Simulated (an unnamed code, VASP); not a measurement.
# VCl2O (VCl2O monolayer): VASP beside the unnamed code, part 2 of 3

Aim: how closely do two programs agree when they are given the same cell, functional and k mesh? The cell is taken from a series of runs on this material, whose earlier steps may have relaxed, scaled, displaced or heated it; both programs get it as it stands.

VASP 6.6.1 and the unnamed code.

So far: Set-up; the unnamed code: single point, LDA, DFT+U, pair 1.

### 3. VASP: single point, LDA, DFT+U, pair 1

Level of this step: LDA, DFT+U (V d 3.68 eV), spin-polarised from an antiferromagnetic start; plane waves and PAW (V_sv, Cl, O) (VASP).

The same cell, functional (in two slightly different forms), mesh and smearing now go to VASP, with its own data sets.

Lines of VASP's logs that name or quote its potential files are left out.

INCAR

```
SYSTEM = VCl2O
PREC = Accurate
ENCUT = 520
EDIFF = 1E-06
NELM = 200
ISMEAR = -1
SIGMA = 0.07
LREAL = .FALSE.
ALGO = Normal
GGA = PW92
NBANDS = 45
ISPIN = 2
MAGMOM = 0.85 -0.85 -0.01 0.01 -0.01 0.01 -0 0
LDAU = .TRUE.
LDAUTYPE = 2
LDAUL = 2 -1 -1
LDAUU = 3.68 0 0
LDAUJ = 0 0 0
LDAUPRINT = 1
LASPH = .TRUE.
LMAXMIX = 4
LORBIT = 11
LWAVE = .FALSE.
LCHARG = .FALSE.
ISIF = 2
GGA_COMPAT = .FALSE.
KPAR = 2
```

POSCAR

```
VCl2O
1.0
    7.2843200000      0.0000000000      0.0000000000
    0.0000000000      3.5178880000      0.0000000000
    0.0000000000      0.0000000000     18.3293950000
V Cl O
2 4 2
Direct
    0.2500000000      0.0000000000      0.5000000000
    0.7500000000      0.0000000000      0.5000000000
    0.2500000000      0.5000000000      0.4091790000
    0.7500000000      0.5000000000      0.4091790000
    0.2500000000      0.5000000000      0.5908210000
    0.7500000000      0.5000000000      0.5908210000
    0.0000000000      0.0000000000      0.5000000000
    0.5000000000      0.0000000000      0.5000000000
```

KPOINTS

```
Automatic mesh
0
Gamma
5 10 1
0 0 0
```

Potentials, in the order of the species: V_sv, Cl and O (LDA family, release 64).

Run with:

```console
$ mpirun -np 2 vasp_std
```

Numbers of over 12 decimals in the logs are rounded to 6 here.

Log:

```text
[banner, memory and clock lines left out]
running    2 mpi-ranks, on    1 nodes
 distrk:  each k-point on    1 cores,    2 groups
 distr:  one band on    1 cores,    1 groups

 POSCAR found type information on POSCAR V ClO
 POSCAR found :  3 types and       8 ions
|                                                                             |
|               ----> ADVICE to this user running VASP <----                  |
|                                                                             |
|     You enforced a specific xc type in the INCAR file but a different       |
|     [... a line on the potential file left out ...]
|     I HOPE YOU KNOW WHAT YOU ARE DOING!                                     |
|                                                                             |

 LDA part: xc-table for (Slater(with rela. corr.)+PW92), standard interpolation
 POSCAR, INCAR and KPOINTS ok, starting setup
 FFT: planning ... GRIDC
 FFT: planning ... GRID_SOFT
 FFT: planning ... GRID
 WAVECAR not read
 entering main loop
       N       E                     dE             d eps       ncg     rms          rms(c)
DAV:   1     0.624974989001E+03    0.62497E+03   -0.31551E+04  4080   0.117E+03
DAV:   2     0.251848356982E+02   -0.59979E+03   -0.57834E+03  4379   0.302E+02
DAV:   3    -0.579658232060E+02   -0.83151E+02   -0.82325E+02  3879   0.110E+02
DAV:   4    -0.602088598237E+02   -0.22430E+01   -0.22353E+01  3913   0.198E+01
DAV:   5    -0.602558194479E+02   -0.46960E-01   -0.46936E-01  3881   0.286E+00    0.402E+01
DAV:   6    -0.520735322602E+02    0.81823E+01   -0.82909E+01  4100   0.641E+01    0.341E+01
DAV:   7    -0.513685485329E+02    0.70498E+00   -0.91390E+01  4165   0.778E+01    0.215E+01
DAV:   8    -0.476742960851E+02    0.36943E+01   -0.79119E+00  3445   0.180E+01    0.100E+01
DAV:   9    -0.467164279756E+02    0.95787E+00   -0.16105E+00  4016   0.971E+00    0.255E+00
DAV:  10    -0.466646271795E+02    0.51801E-01   -0.20285E-01  3834   0.324E+00    0.134E+00
DAV:  11    -0.466686087913E+02   -0.39816E-02   -0.43374E-02  3607   0.187E+00    0.115E+00
DAV:  12    -0.466583601092E+02    0.10249E-01   -0.25166E-02  3645   0.143E+00    0.264E-01
DAV:  13    -0.466587063392E+02   -0.34623E-03   -0.16346E-03  3539   0.241E-01    0.153E-01
DAV:  14    -0.466588359918E+02   -0.12965E-03   -0.29340E-04  3717   0.130E-01    0.830E-02
[...]
DAV:  21    -0.466600724148E+02   -0.49890E-04   -0.43452E-06  3062   0.117E-02    0.643E-03
DAV:  22    -0.466600965929E+02   -0.24178E-04   -0.19884E-06  3037   0.898E-03    0.313E-03
DAV:  23    -0.466601111653E+02   -0.14572E-04   -0.10323E-06  2607   0.460E-03    0.184E-03
DAV:  24    -0.466601319270E+02   -0.20762E-04   -0.75016E-07  2404   0.428E-03    0.285E-03
DAV:  25    -0.466601389935E+02   -0.70665E-05   -0.19977E-07  2104   0.370E-03    0.139E-03
DAV:  26    -0.466601467702E+02   -0.77767E-05   -0.19557E-07  2226   0.140E-03    0.634E-04
DAV:  27    -0.466601553801E+02   -0.86098E-05   -0.25663E-07  2370   0.116E-03    0.774E-04
DAV:  28    -0.466601563596E+02   -0.97958E-06   -0.22009E-08  2055   0.820E-04
   1 F= -.46660156E+02 E0= -.46660152E+02  d E =-.862996E-05  mag=    -0.0000
```

OUTCAR, selected parts (step 3):

```text
ion  position               nearest neighbor table
   1  0.250  0.000  0.500-   7 1.82   8 1.82   3 2.42   5 2.42   3 2.42   5 2.42
   2  0.750  0.000  0.500-   7 1.82   8 1.82   4 2.42   6 2.42   4 2.42   6 2.42
   3  0.250  0.500  0.409-   1 2.42   1 2.42
   4  0.750  0.500  0.409-   2 2.42   2 2.42
   5  0.250  0.500  0.591-   1 2.42   1 2.42
   6  0.750  0.500  0.591-   2 2.42   2 2.42
   7  0.000  0.000  0.500-   1 1.82   2 1.82
   8  0.500  0.000  0.500-   1 1.82   2 1.82

  LATTYP: Found a simple orthorhombic cell.
 ALAT       =     3.5178880000
 B/A-ratio  =     2.0706514818
 C/A-ratio  =     5.2103406931

 Subroutine GETGRP returns: Found  8 space group operations
 (whereof  8 operations were pure point group operations)

The static configuration has the point symmetry D_2h.

 Found     18 irreducible k-points:

   k-points           NKPTS =     18   k-points in BZ     NKDIM =     18   number of bands    NBANDS=     45

   dimension x,y,z NGX =    54 NGY =   28 NGZ =  140
   dimension x,y,z NGXF=   108 NGYF=   56 NGZF=  280

   ENCUT  =  520.0 eV  38.22 Ry    6.18 a.u.  13.54  6.54 34.08*2*pi/ulx,y,z

   NELECT =      66.0000    total number of electrons

 k-points in reciprocal lattice and weights: Automatic mesh
   0.00000000  0.00000000  0.00000000       0.020
   0.20000000  0.00000000  0.00000000       0.040
   0.40000000  0.00000000  0.00000000       0.040
   0.00000000  0.10000000  0.00000000       0.040
   0.20000000  0.10000000  0.00000000       0.080
   0.40000000  0.10000000  0.00000000       0.080
   0.00000000  0.20000000  0.00000000       0.040
   0.20000000  0.20000000  0.00000000       0.080
   0.40000000  0.20000000  0.00000000       0.080
[...]
0.20000000  0.50000000  0.00000000       0.040
   0.40000000  0.50000000  0.00000000       0.040

atom =   1  type =  1  l = 2

 onsite density matrix

spin component  1

  0.2077 -0.0000 -0.0000  0.0000  0.0000
 -0.0000  0.2549  0.0000 -0.0000  0.0000
 -0.0000  0.0000  0.7821  0.0000  0.2290
  0.0000 -0.0000  0.0000  0.2051 -0.0000
  0.0000  0.0000  0.2290 -0.0000  0.5019

spin component  2

  0.1541 -0.0000 -0.0000 -0.0000  0.0000
 -0.0000  0.2048  0.0000  0.0000 -0.0000
 -0.0000  0.0000  0.1028 -0.0000 -0.1223
 -0.0000  0.0000 -0.0000  0.1509 -0.0000
  0.0000 -0.0000 -0.1223 -0.0000  0.2567

 occupancies and eigenvectors

  o =  0.0353  v =  0.0000  0.0000  0.0000  0.0000  0.0000  0.0000  0.0000  0.8754 -0.0000  0.4835      0.0000  0.0000  0.0000  0.0000  0.0000  0.0000  0.0000  0.0000  0.0000  0.0000
  o =  0.1509  v =  0.0000  0.0000  0.0000  0.0000  0.0000  0.0000  0.0000  0.0000 -1.0000 -0.0000      0.0000  0.0000  0.0000  0.0000  0.0000  0.0000  0.0000  0.0000  0.0000  0.0000
  o =  0.1541  v =  0.0000  0.0000  0.0000  0.0000  0.0000  1.0000  0.0000  0.0000  0.0000  0.0000      0.0000  0.0000  0.0000  0.0000  0.0000  0.0000  0.0000  0.0000  0.0000  0.0000
  o =  0.2048  v =  0.0000  0.0000  0.0000  0.0000  0.0000  0.0000  1.0000  0.0000  0.0000 -0.0000      0.0000  0.0000  0.0000  0.0000  0.0000  0.0000  0.0000  0.0000  0.0000  0.0000
  o =  0.2051  v =  0.0000 -0.0000  0.0000  1.0000 -0.0000  0.0000  0.0000  0.0000  0.0000  0.0000      0.0000  0.0000  0.0000  0.0000  0.0000  0.0000  0.0000  0.0000  0.0000  0.0000
  o =  0.2077  v =  1.0000  0.0000  0.0000  0.0000  0.0000  0.0000  0.0000  0.0000  0.0000  0.0000      0.0000  0.0000  0.0000  0.0000  0.0000  0.0000  0.0000  0.0000  0.0000  0.0000
  o =  0.2549  v =  0.0000  1.0000  0.0000  0.0000 -0.0000  0.0000  0.0000  0.0000  0.0000  0.0000      0.0000  0.0000  0.0000  0.0000  0.0000  0.0000  0.0000  0.0000  0.0000  0.0000
  o =  0.3243  v =  0.0000  0.0000  0.0000  0.0000  0.0000  0.0000 -0.0000  0.4835 -0.0000 -0.8754      0.0000  0.0000  0.0000  0.0000  0.0000  0.0000  0.0000  0.0000  0.0000  0.0000
  o =  0.3735  v =  0.0000  0.0000 -0.4889 -0.0000  0.8723  0.0000  0.0000  0.0000  0.0000  0.0000      0.0000  0.0000  0.0000  0.0000  0.0000  0.0000  0.0000  0.0000  0.0000  0.0000
  o =  0.9104  v =  0.0000 -0.0000  0.8723 -0.0000  0.4889  0.0000  0.0000  0.0000  0.0000  0.0000      0.0000  0.0000  0.0000  0.0000  0.0000  0.0000  0.0000  0.0000  0.0000  0.0000

atom =   2  type =  1  l = 2

 onsite density matrix

spin component  1

  0.1541  0.0000  0.0000 -0.0000  0.0000
  0.0000  0.2048  0.0000  0.0000  0.0000
  0.0000  0.0000  0.1028 -0.0000 -0.1223
 -0.0000  0.0000 -0.0000  0.1509 -0.0000
  0.0000  0.0000 -0.1223 -0.0000  0.2567

spin component  2

  0.2077 -0.0000 -0.0000  0.0000 -0.0000
 -0.0000  0.2549  0.0000  0.0000  0.0000
 -0.0000  0.0000  0.7821  0.0000  0.2290
  0.0000  0.0000  0.0000  0.2051 -0.0000
[...]
o =  0.2048  v =  0.0000 -1.0000 -0.0000  0.0000  0.0000  0.0000  0.0000  0.0000  0.0000  0.0000      0.0000  0.0000  0.0000  0.0000  0.0000  0.0000  0.0000  0.0000  0.0000  0.0000
  o =  0.2051  v =  0.0000  0.0000  0.0000  0.0000  0.0000  0.0000 -0.0000 -0.0000 -1.0000  0.0000      0.0000  0.0000  0.0000  0.0000  0.0000  0.0000  0.0000  0.0000  0.0000  0.0000
  o =  0.2077  v =  0.0000  0.0000  0.0000  0.0000  0.0000  1.0000  0.0000  0.0000  0.0000  0.0000      0.0000  0.0000  0.0000  0.0000  0.0000  0.0000  0.0000  0.0000  0.0000  0.0000
  o =  0.2549  v =  0.0000  0.0000  0.0000  0.0000  0.0000  0.0000  1.0000 -0.0000 -0.0000  0.0000      0.0000  0.0000  0.0000  0.0000  0.0000  0.0000  0.0000  0.0000  0.0000  0.0000
  o =  0.3243  v =  0.0000  0.0000 -0.4835  0.0000  0.8754  0.0000  0.0000  0.0000  0.0000  0.0000      0.0000  0.0000  0.0000  0.0000  0.0000  0.0000  0.0000  0.0000  0.0000  0.0000
  o =  0.3735  v =  0.0000  0.0000  0.0000  0.0000  0.0000  0.0000  0.0000  0.4889  0.0000 -0.8723      0.0000  0.0000  0.0000  0.0000  0.0000  0.0000  0.0000  0.0000  0.0000  0.0000
  o =  0.9104  v =  0.0000  0.0000  0.0000  0.0000  0.0000  0.0000 -0.0000  0.8723  0.0000  0.4889      0.0000  0.0000  0.0000  0.0000  0.0000  0.0000  0.0000  0.0000  0.0000  0.0000

 average (electrostatic) potential at core
       1 -86.1804       2 -86.1804       3-102.6909       4-102.6909       5-102.6909
       6-102.6909       7 -79.8702       8 -79.8702

 E-fermi :  -4.1081

 spin component 1
 k-point     1 :       0.0000    0.0000    0.0000
  band No.  band energies     occupation
    ...
     29      -5.7400      1.00000
     30      -5.6488      1.00000
     31      -5.3272      1.00000
     32      -5.1404      1.00000
     33      -5.0217      1.00000
     34      -3.2691      0.00001
     35      -2.7258      0.00000
     36      -2.1948      0.00000
     37      -1.6029      0.00000
     38      -1.5190      0.00000
    ...

 k-point     2 :       0.2000    0.0000    0.0000
  band No.  band energies     occupation
    ...
     29      -5.8203      1.00000
     30      -5.3141      1.00000
     31      -5.2776      1.00000
     32      -5.2585      1.00000
     33      -5.2118      1.00000
     34      -2.9923      0.00000
     35      -2.6570      0.00000
     36      -2.1447      0.00000
     37      -1.6028      0.00000
     38      -1.2732      0.00000
    ...

 k-point     3 :       0.4000    0.0000    0.0000
  band No.  band energies     occupation
    ...
     29      -5.7993      1.00000
     30      -5.7741      1.00000
     31      -5.6006      1.00000
     32      -5.0895      1.00000
     33      -5.0102      1.00000
     34      -2.4644      0.00000
     35      -2.4229      0.00000
     36      -2.1081      0.00000
     37      -1.6027      0.00000
     38      -1.4799      0.00000
    ...

 k-point     4 :       0.0000    0.1000    0.0000
  band No.  band energies     occupation
    ...
     29      -5.6921      1.00000
     30      -5.5213      1.00000
     31      -5.3889      1.00000
     32      -5.1529      1.00000
     33      -5.0962      1.00000
     34      -3.2209      0.00000
     35      -2.7764      0.00000
     36      -1.9836      0.00000
     37      -1.7367      0.00000
     38      -1.4909      0.00000
    ...

 k-point     5 :       0.2000    0.1000    0.0000
  band No.  band energies     occupation
    ...
     29      -5.8214      1.00000
     30      -5.4162      1.00000
     31      -5.3064      1.00000
     32      -5.1588      1.00000
     33      -5.1259      1.00000
     34      -2.9804      0.00000
     35      -2.6944      0.00000
     36      -1.9334      0.00000
     37      -1.7381      0.00000
     38      -1.2341      0.00000
    ...

 k-point     6 :       0.4000    0.1000    0.0000
  band No.  band energies     occupation
    ...
     29      -5.9896      1.00000
     30      -5.6652      1.00000
     31      -5.3103      1.00000
     32      -5.1215      1.00000
     33      -5.0051      1.00000
     34      -2.4837      0.00000
     35      -2.4322      0.00000
     36      -1.9015      0.00000
     37      -1.7522      0.00000
     38      -1.4951      0.00000
    ...

  Total       -7.0965984     -5.3351447     -3.9013894      0.0000000      0.0000000      0.0000000
  in kB      -24.2070381    -18.1985854    -13.3079368      0.0000000      0.0000000      0.0000000
  external PRESSURE =     -18.5711868 kB  Pullay stress =       0.0000000 kB

  energy-cutoff  :      520.00
  volume of cell :      469.70
      direct lattice vectors                 reciprocal lattice vectors
     7.284320000  0.000000000  0.000000000     0.137281174  0.000000000  0.000000000
     0.000000000  3.517888000  0.000000000     0.000000000  0.284261466  0.000000000
     0.000000000  0.000000000 18.329395000     0.000000000  0.000000000  0.054557174

 POSITION                                       TOTAL-FORCE (eV/Angst)
 -----------------------------------------------------------------------------------
      1.82108      0.00000      9.16470         0.000000      0.000000      0.000000
      5.46324      0.00000      9.16470         0.000000      0.000000      0.000000
      1.82108      1.75894      7.50000         0.000000      0.000000      0.570988
      5.46324      1.75894      7.50000        -0.000000     -0.000000      0.570988
      1.82108      1.75894     10.82939         0.000000      0.000000     -0.570988
      5.46324      1.75894     10.82939        -0.000000     -0.000000     -0.570988
      0.00000      0.00000      9.16470         0.000000      0.000000      0.000000
      3.64216      0.00000      9.16470        -0.000000      0.000000      0.000000
 -----------------------------------------------------------------------------------
    total drift:                                0.000000      0.000000     -0.000000

  FREE ENERGIE OF THE ION-ELECTRON SYSTEM (eV)
  ---------------------------------------------------
  free  energy   TOTEN  =       -46.6601563596 eV

  energy  without entropy=      -46.6601477297  energy(sigma->0) =      -46.66015204

 total charge
# of ion       s       p       d       tot
------------------------------------------
    1        2.266   6.291   2.791  11.348
    2        2.266   6.291   2.791  11.348
    3        1.599   3.486   0.000   5.086
    4        1.599   3.486   0.000   5.086
    5        1.599   3.486   0.000   5.086
    6        1.599   3.486   0.000   5.086
    7        1.572   3.423   0.000   4.996
    8        1.572   3.423   0.000   4.996
--------------------------------------------------
tot         14.073  33.374   5.583  53.030

 magnetization (x)
# of ion       s       p       d       tot
------------------------------------------
    1        0.012   0.011   1.079   1.102
    2       -0.012  -0.011  -1.079  -1.102
    3       -0.000  -0.010   0.000  -0.010
    4        0.000   0.010   0.000   0.010
    5       -0.000  -0.010   0.000  -0.010
    6        0.000   0.010   0.000   0.010
    7        0.000   0.000   0.000   0.000
    8        0.000   0.000   0.000   0.000
--------------------------------------------------
tot          0.000   0.000   0.000   0.000

[... 1 further part left out ...]
```

The magnetic state follows from one typed start and may not be the lowest.

### 4. Comparison

Known differences besides the potentials themselves: VASP starts from the moments at which the unnamed code ended; U acts on the PAW sphere in VASP and on atomic orbitals in the unnamed code, so only states and trends compare; the cutoff is 420 eV in the unnamed code and 520 eV in VASP; VASP's log shows a relativistic correction to its local exchange, the unnamed code's none; site moments are counted in spheres of each program's own size. Total energies have different zeros and are not compared.

The two programs side by side:

```
         quantity  unnamed  VASP  difference
moment on V1 (μB)    0.85   1.10       -0.25
moment on V2 (μB)   -0.85  -1.10       +0.25
```

Where the cell holds vacuum, a pressure given here is an average over it and none of the material.

(Continued in part 3 of 3.)

[Lines on the potential files, build, host, timing and source positions are cut from VASP's logs without a mark.]

[Logs are printed without paths, hosts, clocks, repeated set-up lines and the standing remarks that a program may print on its own settings, such as how far it seeks lower states.]

[Hosts, paths, dates, database ids (printed as entryN), source tags and the programs' standing remarks are cut or masked in the printed files.]

[VASP runs that did not converge can be left out without a line of their own.]
